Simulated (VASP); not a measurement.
# Ca3PbO (P4mm) in VASP: single point with PBEsol

Aim: the single point of Ca3PbO with PBEsol.

All numbers are computed with VASP 6.6.1; they aren't measurements. Logs are shortened: lines on timing, memory, paths and dates and some standing lists are left out, and cuts for length are marked.

## Step 1: The cell of the first run

Symmetry: P4mm, No. 99, tetragonal system. Conventional cell: a = 4.847 Å, b = 4.847 Å, c = 4.847 Å, α = 90.00°, β = 90.00°, γ = 90.00°. Within 3.2 Å of Ca (site symmetry 4mm) lie 2 O at 2.39 to 2.46 Å. Ca (site symmetry 2mm) has 2 O at 2.42 Å within 3.2 Å. Pb (site symmetry 4mm) has 12 Ca at 3.40 to 3.45 Å and 8 O at 4.20 Å within 4.5 Å. O (site symmetry 4mm) has 6 Ca at 2.39 to 2.46 Å within 3.2 Å.

## Step 2: Single point, PBEsol

The input, INCAR:

```
SYSTEM = Ca3PbO
  PREC = Accurate
  ENCUT = 520
  EDIFF = 1E-6
  ISMEAR = 0
  SIGMA = 0.15
  LREAL = .FALSE.
  LASPH = .TRUE.
  NELM = 100
  ALGO = Normal
  ISIF = 2
  LWAVE = .FALSE.
  LCHARG = .TRUE.
  GGA = PS
  LELF = .TRUE.
  LVHAR = .TRUE.
  NBANDS = 33
```

The input, KPOINTS:

```
regular mesh
0
G
  10 10 10
  0 0 0
```

The input, POSCAR:

```
Ca3PbO
1.0
    4.8470000000      0.0000000000      0.0000000000
    0.0000000000      4.8470000000      0.0000000000
    0.0000000000      0.0000000000      4.8470000000
Ca Pb O
3 1 1
Direct
   -0.0077367444      0.5000000000      0.5000000000
    0.4922632556      0.0000000000      0.5000000000
    0.4922632556      0.5000000000      0.0000000000
    0.0000000000      0.0000000000      0.0000000000
    0.5000000000      0.5000000000      0.5000000000
```

Potentials or basis: VASP PAW PBE potentials, release 64 (Ca_sv, Pb_d, O).

Started as:

```bash
> cat potpaw_PBE.64/Ca_sv/POTCAR potpaw_PBE.64/Pb_d/POTCAR potpaw_PBE.64/O/POTCAR > POTCAR
> mpirun -np 1 vasp_std > vasp.out
```

OUTCAR:

```text
SYSTEM = Ca3PbO
   PREC = Accurate
   ENCUT = 520
   EDIFF = 1E-6
   ISMEAR = 0
   LREAL = .FALSE.
   LASPH = .TRUE.
   NELM = 100
   ISIF = 2
   GGA = PS

 ion  position               nearest neighbor table
   1  0.992  0.500  0.500-   5 2.39   5 2.46   4 3.43   4 3.43   4 3.43   4 3.43
   2  0.492  0.000  0.500-   5 2.42   5 2.42   4 3.40   4 3.40   4 3.45   4 3.45
   3  0.492  0.500  0.000-   5 2.42   5 2.42   4 3.40   4 3.40   4 3.45   4 3.45
   4  0.000  0.000  0.000-   2 3.40   3 3.40   2 3.40   3 3.40   1 3.43   1 3.43   1 3.43   1 3.43
                             2 3.45   3 3.45   2 3.45   3 3.45
   5  0.500  0.500  0.500-   1 2.39   2 2.42   3 2.42   3 2.42   2 2.42   1 2.46

  LATTYP: Found a simple cubic cell.
 ALAT       =     4.8470000000

  Lattice vectors:

 A1 = (   4.8470000000,   0.0000000000,   0.0000000000)
 A2 = (   0.0000000000,   4.8470000000,   0.0000000000)
 A3 = (   0.0000000000,   0.0000000000,   4.8470000000)

Analysis of symmetry for initial positions (statically):
=====================================================================
 Subroutine PRICEL returns:
 Original cell was already a primitive cell.

 Routine SETGRP: Setting up the symmetry group for a
 simple cubic supercell.

 Subroutine GETGRP returns: Found  8 space group operations
 (whereof  8 operations were pure point group operations)
 out of a pool of 48 trial point group operations.

The static configuration has the point symmetry C_4v.

Analysis of symmetry for dynamics (positions and initial velocities):
=====================================================================
 Subroutine PRICEL returns:
 Original cell was already a primitive cell.

 Routine SETGRP: Setting up the symmetry group for a
 simple cubic supercell.

 Subroutine GETGRP returns: Found  8 space group operations
 (whereof  8 operations were pure point group operations)
 out of a pool of 48 trial point group operations.

The dynamic configuration has the point symmetry C_4v.

 Subroutine INISYM returns: Found  8 space group operations
 (whereof  8 operations are pure point group operations),
 and found     1 'primitive' translations

----------------------------------------------------------------------------------------

                                     Primitive cell

  volume of cell :     113.8726
[... 94 lines left out ...]
   NELM   =    100;   NELMIN=  2; NELMDL= -5     # of ELM steps
   EDIFF  = 0.1E-05   stopping-criterion for ELM
   LREAL  =      F    real-space projection
   EDIFFG = 0.1E-04   stopping-criterion for IOM
   NSW    =      0    number of steps for IOM
   IBRION =     -1    ionic relax: 0-MD 1-quasi-New 2-CG
   NFREE  =      0    steps in history (QN), initial steepest desc. (CG)
   ISIF   =      2    stress and relaxation
   ISYM   =      2    0-nonsym 1-usesym 2-fastsym
   POTIM  = 0.5000    time-step for ionic-motion
   TEBEG  =    0.0;   TEEND  =   0.0 temperature during run
   PSTRESS=    0.0 pullay stress
   NELECT =      50.0000    total number of electrons
   NUPDOWN=      -1.0000    fix difference up-down
   EMIN   =  10.00;   EMAX   =-10.00  energy-range for DOS
   EFERMI =   0.00;   METHOD = LEGACY
   ISMEAR =     0;   SIGMA  =   0.15  broadening in eV -4-tet -1-fermi 0-gaus
   EFERMI_NEDOS =   21; number of points for ismear=-14 and -15
   IALGO  =     38    algorithm
   IMIX   =      4    mixing-type and parameters
     AMIX     =   0.40;   BMIX     =  1.00
     AMIX_MAG =   1.60;   BMIX_MAG =  1.00
  volume/ion in A,a.u.               =      22.77       153.69
  Fermi-wavevector in a.u.,A,eV,Ry     =   1.244300  2.351386 21.065667  1.548283
  Thomas-Fermi vector in A             =   2.378573
   LORBIT       =      0    0 simple, 1 ext, 2 COOP (PROOUT), +10 PAW based schemes
   GGA     = PS    functional components
   LHFCALC =     F    Hartree Fock is set to
   AEXX    =    0.0000 exact exchange contribution
   IVDW    =     0    specifies the selected vdW correction
   LEPSILON=     F    determine dielectric tensor
   LRPA    =     F    only Hartree local field effects (RPA)
 non-spin polarized calculation
 Gauss-broadening in eV      SIGMA  =   0.15
  energy-cutoff  :      520.00
  volume of cell :      113.87
 maximum number of plane-waves:      3112
   NGX = 19   NGY = 19   NGZ = 19

 number of electron      50.0000003 magnetization

 Free energy of the ion-electron system (eV)
  ---------------------------------------------------
  ext. energy  EPLUGINS =         0.00000000
  ---------------------------------------------------
  free energy    TOTEN  =       -23.73245798 eV

  energy without entropy =      -23.73109632  energy(sigma->0) =      -23.73177715

 E-fermi :   5.1483     XC(G=0):  -9.8705

 val. band max:        5.1174961823   @ k =   0.0000   0.0000   0.0000
 cond. band min:       5.1898465758   @ k =   0.1000   0.0000   0.0000
 fundamental gap:      0.0723503935
 Fermi energy:         5.1482885998

 k-point     1 :       0.0000    0.0000    0.0000
  band No.  band energies     occupation
      1     -36.1241      2.00000
      2     -36.0409      2.00000
      3     -36.0386      2.00000
      4     -17.4189      2.00000
      5     -17.4181      2.00000
      6     -17.4181      2.00000
[... 853 lines left out ...]
     32       8.2124      0.00000
     33       8.4361      0.00000

 [... further k-points ...]

------------------------ aborting loop because EDIFF is reached ----------------------------------------

  FORCE on cell =-STRESS in cart. coord.  units (eV):
  Direction    XX          YY          ZZ          XY          YZ          ZX
  --------------------------------------------------------------------------------------
  -------------------------------------------------------------------------------------
  Total       -0.9680907     -1.0002967     -1.0002967      0.0000000      0.0000000      0.0000000
  in kB      -13.6209561    -14.0740913    -14.0740913      0.0000000      0.0000000      0.0000000
  external PRESSURE =     -13.9230463 kB  Pullay stress =       0.0000000 kB

 VOLUME and BASIS-vectors are now :
 -----------------------------------------------------------------------------
  energy-cutoff  :      520.00
  volume of cell :      113.87
      direct lattice vectors                 reciprocal lattice vectors
     4.847000000  0.000000000  0.000000000     0.206313183  0.000000000  0.000000000
     0.000000000  4.847000000  0.000000000     0.000000000  0.206313183  0.000000000
     0.000000000  0.000000000  4.847000000     0.000000000  0.000000000  0.206313183

 POSITION                                       TOTAL-FORCE (eV/Angst)
 -----------------------------------------------------------------------------------
      4.80950      2.42350      2.42350         0.042472     -0.000000      0.000000
      2.38600      0.00000      2.42350         0.076114      0.000000     -0.000000
      2.38600      2.42350      0.00000         0.076114      0.000000      0.000000
      0.00000      0.00000      0.00000        -0.081263      0.000000     -0.000000
      2.42350      2.42350      2.42350        -0.113437      0.000000     -0.000000
 -----------------------------------------------------------------------------------
    total drift:                               -0.000106     -0.000000      0.000000

  FREE ENERGIE OF THE ION-ELECTRON SYSTEM (eV)
  ---------------------------------------------------
  free  energy   TOTEN  =       -23.7324579784 eV

  energy  without entropy=      -23.7310963199  energy(sigma->0) =      -23.73177715
```

OSZICAR:

```text
N       E                     dE             d eps       ncg     rms          rms(c)
DAV:   1     0.585472630529E+03    0.58547E+03   -0.24512E+04  8316   0.158E+03
DAV:   2     0.301097508497E+02   -0.55536E+03   -0.53837E+03  8665   0.468E+02
DAV:   3    -0.225080412141E+02   -0.52618E+02   -0.52006E+02 13471   0.138E+02
DAV:   4    -0.255696343125E+02   -0.30616E+01   -0.30340E+01 12600   0.294E+01
DAV:   5    -0.257978927991E+02   -0.22826E+00   -0.22810E+00 13791   0.681E+00    0.975E+00
DAV:   6    -0.238375977333E+02    0.19603E+01   -0.11736E+01 11782   0.156E+01    0.474E+00
DAV:   7    -0.237779561014E+02    0.59642E-01   -0.12518E+00 10985   0.547E+00    0.255E+00
DAV:   8    -0.237374710520E+02    0.40485E-01   -0.22629E-01 10430   0.303E+00    0.604E-01
DAV:   9    -0.237318898733E+02    0.55812E-02   -0.63078E-02 13182   0.106E+00    0.219E-01
DAV:  10    -0.237323142681E+02   -0.42439E-03   -0.92643E-03 11501   0.442E-01    0.672E-02
DAV:  11    -0.237326257106E+02   -0.31144E-03   -0.13264E-03 11912   0.181E-01    0.950E-02
DAV:  12    -0.237324530513E+02    0.17266E-03   -0.10409E-03 11228   0.115E-01    0.509E-03
DAV:  13    -0.237324574912E+02   -0.44400E-05   -0.54288E-05 11288   0.375E-02    0.232E-03
DAV:  14    -0.237324579784E+02   -0.48716E-06   -0.43363E-06 10773   0.834E-03
   1 F= -.23732458E+02 E0= -.23731777E+02  d E =-.136166E-02
```

stdout:

```text
POSCAR found type information on POSCAR CaPbO
 POSCAR found :  3 types and       5 ions
 scaLAPACK will be used
 -----------------------------------------------------------------------------
|                                                                             |
|                                                                             |
|     You enforced a specific xc type in the INCAR file but a different       |
|     I HOPE YOU KNOW WHAT YOU ARE DOING!                                     |
|                                                                             |
 -----------------------------------------------------------------------------

 LDA part: xc-table for (Slater+PW92), standard interpolation
 POSCAR, INCAR and KPOINTS ok, starting setup
 FFT: planning ... GRIDC
 FFT: planning ... GRID_SOFT
 FFT: planning ... GRID
 WAVECAR not read
 entering main loop
```

Run time: 10 min. Hardware: 1 thread of Intel Xeon 8259CL, shared host; peak memory 0.53 GiB.

Results:

```yaml
Free_energy: -23.7325 eV
Pressure: -1.4 GPa
Largest_force: 0.113 eV/Å
Band_gap_on_the_k_mesh: zero (bands 25 and 26 overlap by 0.03 eV)
```

Forces on the atoms (eV/Å):
```
Ca   0.042  0.000  0.000
Ca   0.076  0.000  0.000
Ca   0.076  0.000  0.000
Pb  -0.081  0.000  0.000
O   -0.113  0.000  0.000
```

Levels at points of the mesh, in eV from the Fermi level:
```csv
k point,band 22,band 23,band 24,band 25,band 26,band 27,band 28,band 29
"(0.00, 0.00, 0.00)",-4.19,-0.07,-0.03,0.07,0.07,0.12,0.70,0.71
"(0.50, 0.00, 0.00)",-4.29,-3.32,-0.90,-0.90,1.05,1.07,2.09,2.15
"(0.00, 0.50, 0.00)",-4.29,-3.32,-0.90,-0.90,1.05,1.08,2.09,2.15
"(0.50, 0.50, 0.00)",-4.42,-2.33,-2.33,-1.00,1.45,1.95,1.95,2.06
"(0.00, 0.50, 0.50)",-4.42,-2.33,-2.33,-1.00,1.45,1.94,1.94,2.06
"(0.50, 0.50, 0.50)",-5.36,-1.67,-1.67,-1.67,0.97,0.98,0.98,2.52
```

Caveat: the cell differs from its parent crystal (all Ca atoms moved +0.037 Å, as atom 1 towards its neighbour atom 5 (O) at 2.424 Å); semilocal functionals underestimate gaps, and a narrow one can read as zero; the PAW data sets were made with another functional, which shifts forces and pressure a little; spin-orbit coupling is left out, which moves the levels of the heavy elements.

The gap in the log of VASP goes by the Fermi energy; the results here count the filled bands.